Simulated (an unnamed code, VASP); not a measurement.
**ZrO2: VASP beside the unnamed code**

Aim: how closely do two programs agree when they are given the same cell, functional and k mesh? The cell is taken from a series of runs on this material, whose earlier steps may have relaxed or scaled it; both programs get it as it stands.

Program: the unnamed code. Level of theory: plane waves, with VASP 6.6.1 beside it; single point at LDA. Results are calculated unless marked as measured.

### Step 1. The structure

The structure is cubic, space group Fm-3m (No. 225). The conventional cell has a = 4.927 Å, b = 4.927 Å, c = 4.927 Å, α = 90.00°, β = 90.00°, γ = 90.00°. Nearest to Zr lie 8 O at 2.13 Å. Nearest to O lie 4 Zr at 2.13 Å. Farther neighbours and most contacts between anions are not listed.

### Step 2. The unnamed code: single point, LDA

The unnamed code runs on its default PAW (the set named soft_2) files.

A single point gives forces, pressure and levels at one fixed geometry, so differences don't come from the geometry; what else differs is listed under the comparison.

input.yaml

```yaml
crystal:
  lattice:
    - [0.0, 2.46363409, 2.46363409]
    - [2.46363409, 0.0, 2.46363409]
    - [2.46363409, 2.46363409, 0.0]
  atoms:
    - { symbol: Zr, position: [0.0, 0.0, 0.0] }
    - { symbol: O, position: [0.25, 0.25, 0.25] }
    - { symbol: O, position: [0.75, 0.75, 0.75] }
hamiltonian:
  xc: lda
  pseudopotentials: { kind: paw }
kpoints:
  mp_grid: { grid: [10, 10, 10] }
scf:
  occupations: { method: gaussian, width: 0.02 }
  n_extra_bands: 4
output:
  forces: true
  stress: true
  eigenvalues: true
```

On the command line:

```console
> dft run input.yaml --threads 2 --pin off --max-ram 4608MiB --backend cpu --events-out ev --progress --plain --runs-dir out
```

Numbers of over 12 decimals in the logs are rounded to 6 here.

What it wrote:

```text
scf.n_extra_bands = 4 over 12 filled bands (N_el = 24.0): the run solves 16 bands
Engine: dft, aarch64-unknown-linux-gnu
Pseudopotentials: kind: paw
Pseudopotential: Zr, paw, valence charge 12, recommended cutoff 420 eV (normal), Zr.paw
Pseudopotential: O, paw, valence charge 6, recommended cutoff 420 eV (normal), O.paw
Functional definition: SPW92
  exchange = slater_x
  correlation = pw_c
Crystal: 3 atoms, lattice volume = 29.906 Å³
Basis set: ecut = 420 eV, 561 PW (Γ)
Bands: 16, of which v1, the nominal top of the filled ones, is band 12 counted from 1 (11 counted from 0)
Symmetry: 48 space group operations
Space group: Fm-3m (ITA 225), of the structure as read, at distance tolerance 3.1e-5 Å
k-points: 47 of 1000
Non-local potential: Zr, projectors of the file, l = 0: 3, l = 1: 2, l = 2: 2, l = 3: 2
Non-local potential: O, projectors of the file, l = 0: 2, l = 1: 2, l = 2: 1
PAW form: soft (Blöchl's): semilocal exchange-correlation on the pseudo side does not see the compensation charge
PAW frozen core: Zr, regenerated for the run's functional, and the local potential with it (the file was generated under x = pbe(κ = 0.804, μ = 0.219515), c = pbe(β = 0.066725))
PAW frozen core: O, regenerated for the run's functional, and the local potential with it (the file was generated under x = pbe(κ = 0.804, μ = 0.219515), c = pbe(β = 0.066725))
PAW one-centre angular grid: Zr, 590 points (default); XC on 64 Gauss nodes
PAW one-centre angular grid: O, 110 points (default); XC on 64 Gauss nodes
Initial density: superposition of atomic densities (neutral atoms: chi_scale 0, normalization atom), corrected by the library's trained network
Initial wavefunctions: pseudopotential atomic-orbital guess
Functional: x = slater, c = lda
SCF iter   1: F=—  HF=-5193.469482 eV  |F-HF|=—  |Δ(HF+E_count)|=         —  Δρ=1.69e-2  dr2=7.15e-2  ethr=1.77e-3  ⟨swp⟩=6.0  Hψ=3749  notcnv=0
preconditioner: auto → none  [insulator: Δε(μ)=3.278 eV  Ē_g=17.769 eV  σ=0.020 eV  W_gap=1.00  n_scr=14 (ndim 8)  ℏωp=31.8 eV  f_vac=0.015  D(μ)=0.00/eV (n_scr^D=0)  ε∞_Penn≈4.2]
SCF iter   2: F=—  HF=-5193.459148 eV  |F-HF|=—  |Δ(HF+E_count)|=   1.03e-2  Δρ=1.14e-2  dr2=2.86e-2  ethr=2.98e-4  ⟨swp⟩=2.0  Hψ=1655  notcnv=0
SCF iter   3: F=—  HF=-5193.451028 eV  |F-HF|=—  |Δ(HF+E_count)|=   8.12e-3  Δρ=2.41e-3  dr2=6.51e-4  ethr=1.19e-4  ⟨swp⟩=2.0  Hψ=1238  notcnv=0
SCF iter   4: F=—  HF=-5193.450868 eV  |F-HF|=—  |Δ(HF+E_count)|=   1.60e-4  Δρ=3.51e-4  dr2=1.38e-5  ethr=2.71e-6  ⟨swp⟩=2.3  Hψ=1298  notcnv=0
SCF iter   5: F=—  HF=-5193.450867 eV  |F-HF|=—  |Δ(HF+E_count)|=   1.76e-6  Δρ=2.34e-5  dr2=1.14e-7  ethr=5.77e-8  ⟨swp⟩=2.6  Hψ=1102  notcnv=0
SCF iter   6: F=-5193.450867 eV  HF=-5193.450867 eV  |F-HF|=6.56e-9  |Δ(HF+E_count)|=   1.88e-8  Δρ=6.67e-6  dr2=8.75e-9  ethr=4.17e-10  ⟨swp⟩=4.7  Hψ=2864  notcnv=0
SCF 1 converged in 6 iterations: F = -5193.450867 eV  dr2 = 8.75e-9
  greatest PAW one-centre occupation: 0.997 electrons in one spin orbital (limit 2), on the Zr atom at site 0 (counted from 0), in its partial waves of l = 0
SCF converged after 6 iterations
Free energy (F): -5193.450867 eV
Harris-Foulkes:  -5193.450867 eV  (|F-HF|=6.56e-9)
Internal energy: -5193.450867 eV  (E = F + TS)
E sigma→0 (E₀):  -5193.450867 eV
Fermi energy:    15.195541 eV
--- Per-component energies (eV) ---
  E_band       = -28.526408
  E_kinetic    = 694.665159
  E_local      = -1068.167243  (includes V_loc(G=0)·N_el)
  E_nonlocal   = 179.585593
  E_hartree    = 352.663821
  E_xc         = -310.492578
  E_vxc        = -383.612103  (∫ρ·V_xc dr)
  E_paw        = -3143.056461  (= ΣΔE_a)
  E_vpaw       = -156.331050  (= ΣTr[D̂ρ^β])
  E_aug_tail   = 0.005134  (compensation charges beyond the density's cutoff)
  E_ewald      = -1899.218536
  E_core_change = 0.564244  (= ΣΔE_core)
  E_smearing   = -0.000000  (= −TS)
  E_closure    = 0.000000  (closes the sum)
  Σ components = -5193.450867   (vs F -5193.450867, Δ=0.00e0)
--- Forces (eV/Å), atoms counted from 1 ---
  atom   1  Zr    -0.00000000     0.00000000    -0.00000000
  atom   2  O      0.00000000    -0.00000000     0.00000000
  atom   3  O     -0.00000000     0.00000000     0.00000000
  max |Σ_I F_I| component: 6.94e-18 eV/Å
--- Stress (GPa, compression-positive) ---
       18.320174       0.000000      -0.000000
       -0.000000      18.320174       0.000000
        0.000000      -0.000000      18.320174
  P = ⅓ Tr σ = 18.3202 GPa (183.202 kbar)
--- Band table (eV; the first three rows and the last of 47) ---
  k-point 0: bands = [... 8 lower, 7.5719, 12.8704, 12.8704, 12.8704, 16.9456, 16.9456, 20.5560, 24.0658]
  k-point 1: bands = [... 8 lower, 7.9094, 12.6173, 12.6460, 12.6460, 17.1921, 17.1921, 20.8798, 23.6040]
  k-point 2: bands = [... 8 lower, 8.7576, 12.0483, 12.2021, 12.2021, 17.6508, 17.6508, 21.1063, 23.1951]
  k-point 46: bands = [... 8 lower, 10.6434, 11.1497, 11.9151, 13.2363, 18.0982, 18.5083, 20.4750, 20.8464]
```

Elapsed: 1.3 s, on 2 threads of Arm Neoverse N1, shared host; peak memory 0.27 GiB.

The run ends at a pressure of 18.32 GPa.

### Step 3. VASP: single point, LDA

The same cell, functional (in two slightly different forms), mesh and smearing now go to VASP, with its own data sets and cutoff.

Lines of VASP's logs that name or quote its potential files are left out.

INCAR

```
SYSTEM = ZrO2
PREC = Accurate
ENCUT = 520
EDIFF = 1E-06
NELM = 100
ISMEAR = 0
SIGMA = 0.02
LREAL = .FALSE.
ALGO = Normal
GGA = PW92
NBANDS = 18
LASPH = .TRUE.
LORBIT = 11
LWAVE = .FALSE.
LCHARG = .FALSE.
KPAR = 2
ISIF = 2
```

POSCAR

```
ZrO2
1.0
    0.0000000000      2.4636340900      2.4636340900
    2.4636340900      0.0000000000      2.4636340900
    2.4636340900      2.4636340900      0.0000000000
Zr O
1 2
Direct
    0.0000000000      0.0000000000      0.0000000000
    0.2500000000      0.2500000000      0.2500000000
    0.7500000000      0.7500000000      0.7500000000
```

KPOINTS

```
Automatic mesh
0
Gamma
10 10 10
0 0 0
```

The projector-augmented-wave data sets are Zr_sv and O (LDA family, release 64).

On the command line:

```console
> mpirun -np 2 vasp_std
```

What it wrote:

```text
[banner, memory and clock lines left out]
running    2 mpi-ranks, on    1 nodes
 distrk:  each k-point on    1 cores,    2 groups
 distr:  one band on    1 cores,    1 groups

 POSCAR found type information on POSCAR ZrO
 POSCAR found :  2 types and       3 ions
|                                                                             |
|               ----> ADVICE to this user running VASP <----                  |
|                                                                             |
|     You enforced a specific xc type in the INCAR file but a different       |
|     [... a line on the potential file left out ...]
|     I HOPE YOU KNOW WHAT YOU ARE DOING!                                     |
|                                                                             |

 LDA part: xc-table for (Slater(with rela. corr.)+PW92), standard interpolation
 POSCAR, INCAR and KPOINTS ok, starting setup
 FFT: planning ... GRIDC
 FFT: planning ... GRID_SOFT
 FFT: planning ... GRID
 WAVECAR not read
 entering main loop
       N       E                     dE             d eps       ncg     rms          rms(c)
DAV:   1     0.180990634342E+03    0.18099E+03   -0.14605E+04  1692   0.138E+03
DAV:   2    -0.287365825223E+02   -0.20973E+03   -0.20424E+03  2112   0.363E+02
DAV:   3    -0.370490098164E+02   -0.83124E+01   -0.82833E+01  2220   0.691E+01
DAV:   4    -0.373090667890E+02   -0.26006E+00   -0.25989E+00  2296   0.100E+01
DAV:   5    -0.373154513035E+02   -0.63845E-02   -0.63843E-02  2178   0.127E+00    0.302E+01
DAV:   6    -0.313746058169E+02    0.59408E+01   -0.23579E+01  1746   0.418E+01    0.113E+01
DAV:   7    -0.313212696892E+02    0.53336E-01   -0.12315E+00  2248   0.803E+00    0.874E+00
DAV:   8    -0.312754739293E+02    0.45796E-01   -0.22743E-01  1778   0.445E+00    0.160E+00
DAV:   9    -0.312680345022E+02    0.74394E-02   -0.42455E-02  1884   0.148E+00    0.486E-01
DAV:  10    -0.312680331419E+02    0.13603E-05   -0.44821E-03  1776   0.692E-01    0.285E-01
DAV:  11    -0.312679369088E+02    0.96233E-04   -0.78950E-04  1728   0.287E-01    0.492E-02
DAV:  12    -0.312679246912E+02    0.12218E-04   -0.61643E-05  2046   0.704E-02    0.138E-02
DAV:  13    -0.312679245181E+02    0.17312E-06   -0.22099E-06  1632   0.139E-02
   1 F= -.31267925E+02 E0= -.31267925E+02  d E =-.125030E-48
```

Hardware: 2 MPI ranks of Intel Xeon 6975P-C (Granite Rapids), shared host.

Parts of OUTCAR (step 3):

```text
ion  position               nearest neighbor table
   1  0.000  0.000  0.000-   3 2.13   3 2.13   3 2.13   2 2.13   3 2.13   2 2.13   2 2.13   2 2.13

  LATTYP: Found a face centered cubic cell.
 ALAT       =     4.9272681800

 Subroutine GETGRP returns: Found 48 space group operations
 (whereof 48 operations were pure point group operations)

The static configuration has the point symmetry O_h .

 Found     47 irreducible k-points:

   k-points           NKPTS =     47   k-points in BZ     NKDIM =     47   number of bands    NBANDS=     18

   dimension x,y,z NGX =    28 NGY =   28 NGZ =   28
   dimension x,y,z NGXF=    56 NGYF=   56 NGZF=   56

   ENCUT  =  520.0 eV  38.22 Ry    6.18 a.u.   6.48  6.48  6.48*2*pi/ulx,y,z

   NELECT =      24.0000    total number of electrons

 k-points in reciprocal lattice and weights: Automatic mesh
   0.00000000  0.00000000  0.00000000       0.001
   0.10000000  0.00000000  0.00000000       0.008
   0.20000000  0.00000000  0.00000000       0.008
   0.30000000  0.00000000  0.00000000       0.008
   0.40000000  0.00000000  0.00000000       0.008
   0.50000000  0.00000000  0.00000000       0.004
   0.10000000  0.10000000  0.00000000       0.006
   0.20000000  0.10000000  0.00000000       0.024
   0.30000000  0.10000000  0.00000000       0.024
[...]
-0.30000000  0.40000000  0.20000000       0.024
  -0.30000000  0.50000000  0.20000000       0.012

 average (electrostatic) potential at core
       1 -73.9656       2 -66.5887       3 -66.5887

 E-fermi :   8.3005

 k-point     1 :       0.0000    0.0000    0.0000
  band No.  band energies     occupation
    ...
      8       2.2191      2.00000
      9       2.2191      2.00000
     10       7.5203      2.00000
     11       7.5203      2.00000
     12       7.5203      2.00000
     13      11.5796      0.00000
     14      11.5796      0.00000
     15      15.2258      0.00000
     16      18.7160      0.00000
     17      18.7160      0.00000
    ...

 k-point     2 :       0.1000    0.0000    0.0000
  band No.  band energies     occupation
    ...
      8       2.3310      2.00000
      9       2.5570      2.00000
     10       7.2707      2.00000
     11       7.2972      2.00000
     12       7.2972      2.00000
     13      11.8281      0.00000
     14      11.8281      0.00000
     15      15.5473      0.00000
     16      18.2532      0.00000
     17      18.5238      0.00000
    ...

 k-point     3 :       0.2000    0.0000    0.0000
  band No.  band energies     occupation
    ...
      8       2.6248      2.00000
      9       3.4067      2.00000
     10       6.7046      2.00000
     11       6.8524      2.00000
     12       6.8524      2.00000
     13      12.2904      0.00000
     14      12.2904      0.00000
     15      15.7605      0.00000
     16      17.8526      0.00000
     17      18.1045      0.00000
    ...

  Total        3.5592652      3.5592652      3.5592652      0.0000000      0.0000000     -0.0000000
  in kB      190.6831526    190.6831526    190.6831526      0.0000000      0.0000000     -0.0000000
  external PRESSURE =     190.6831526 kB  Pullay stress =       0.0000000 kB

  energy-cutoff  :      520.00
  volume of cell :       29.91
      direct lattice vectors                 reciprocal lattice vectors
     0.000000000  2.463634090  2.463634090    -0.202952217  0.202952217  0.202952217
     2.463634090  0.000000000  2.463634090     0.202952217 -0.202952217  0.202952217
     2.463634090  2.463634090  0.000000000     0.202952217  0.202952217 -0.202952217

 POSITION                                       TOTAL-FORCE (eV/Angst)
 -----------------------------------------------------------------------------------
      0.00000      0.00000      0.00000         0.000000     -0.000000      0.000000
      1.23182      1.23182      1.23182         0.000000      0.000000      0.000000
      3.69545      3.69545      3.69545        -0.000000     -0.000000     -0.000000
 -----------------------------------------------------------------------------------
    total drift:                                0.000000      0.000000      0.000000

  FREE ENERGIE OF THE ION-ELECTRON SYSTEM (eV)
  ---------------------------------------------------
  free  energy   TOTEN  =       -31.2679245181 eV

  energy  without entropy=      -31.2679245181  energy(sigma->0) =      -31.26792452

 total charge
# of ion       s       p       d       tot
------------------------------------------
    1        2.192   6.086   1.466   9.744
    2        1.559   3.578   0.000   5.137
    3        1.559   3.578   0.000   5.137
--------------------------------------------------
tot          5.310  13.241   1.466  20.017

[... 3 further parts left out ...]
```

The run ends at a pressure of 19.07 GPa.

### Step 4. Comparison

Known differences besides the PAW data sets themselves: the cutoff is 420 eV in the unnamed code and 520 eV in VASP; the unnamed code makes its cores anew for this functional, VASP keeps those of its LDA data sets. Total energies have different zeros and are not compared.

Compared:

| quantity | unnamed code | VASP | difference |
| --- | --- | --- | --- |
| pressure (GPa) | 18.32 | 19.07 | -0.75 |
| gap on the k mesh (eV) | 3.500 | 3.481 | +0.019 |

The unnamed code's pressure holds a Pulay correction of 1.06 GPa; VASP's holds none.

### Step 5. Looking for the cause

How far does this hang on the set-up? Further runs change one program's set-up at a time, as the table lists.

| run | difference in gap on the k mesh (eV) |
| --- | --- |
| as above | 0.019 |
| VASP with GGA = CA, the Perdew-Zunger form of LDA | 0.021 |
| VASP with the data sets Zr_sv_GW and O_GW, a cutoff of 670 eV and GGA = CA, the Perdew-Zunger form of LDA | 0.012 |
| VASP with the data sets Zr_sv and O_h, a cutoff of 1230 eV and GGA = CA, the Perdew-Zunger form of LDA | 0.015 |

### Step 6. What came out

- difference in gap on the k mesh (single point, LDA): 0.019 eV
- difference in pressure (single point, LDA): -0.75 GPa

What this shows: The difference in pressure is -0.75 GPa (single point, LDA), within the 1 GPa picked in this series as the mark of a large difference. For single point, LDA: VASP with the data sets Zr_sv_GW and O_GW, a cutoff of 670 eV and GGA = CA, the Perdew-Zunger form of LDA cuts the difference in gap on the k mesh from 0.019 to 0.012 eV; whether that points to the cause isn't shown. How closely two codes agree says nothing of how well the functional describes the real material.

[Lines on the potential files, build, host, timing and source positions are cut from VASP's logs without a mark.]

[Logs are printed without paths, hosts, clocks, repeated set-up lines and the standing remarks that a program may print on its own settings, such as how far it seeks lower states.]

[Hosts, paths, dates, database ids (printed as entryN), source tags and the programs' standing remarks are cut or masked in the printed files.]
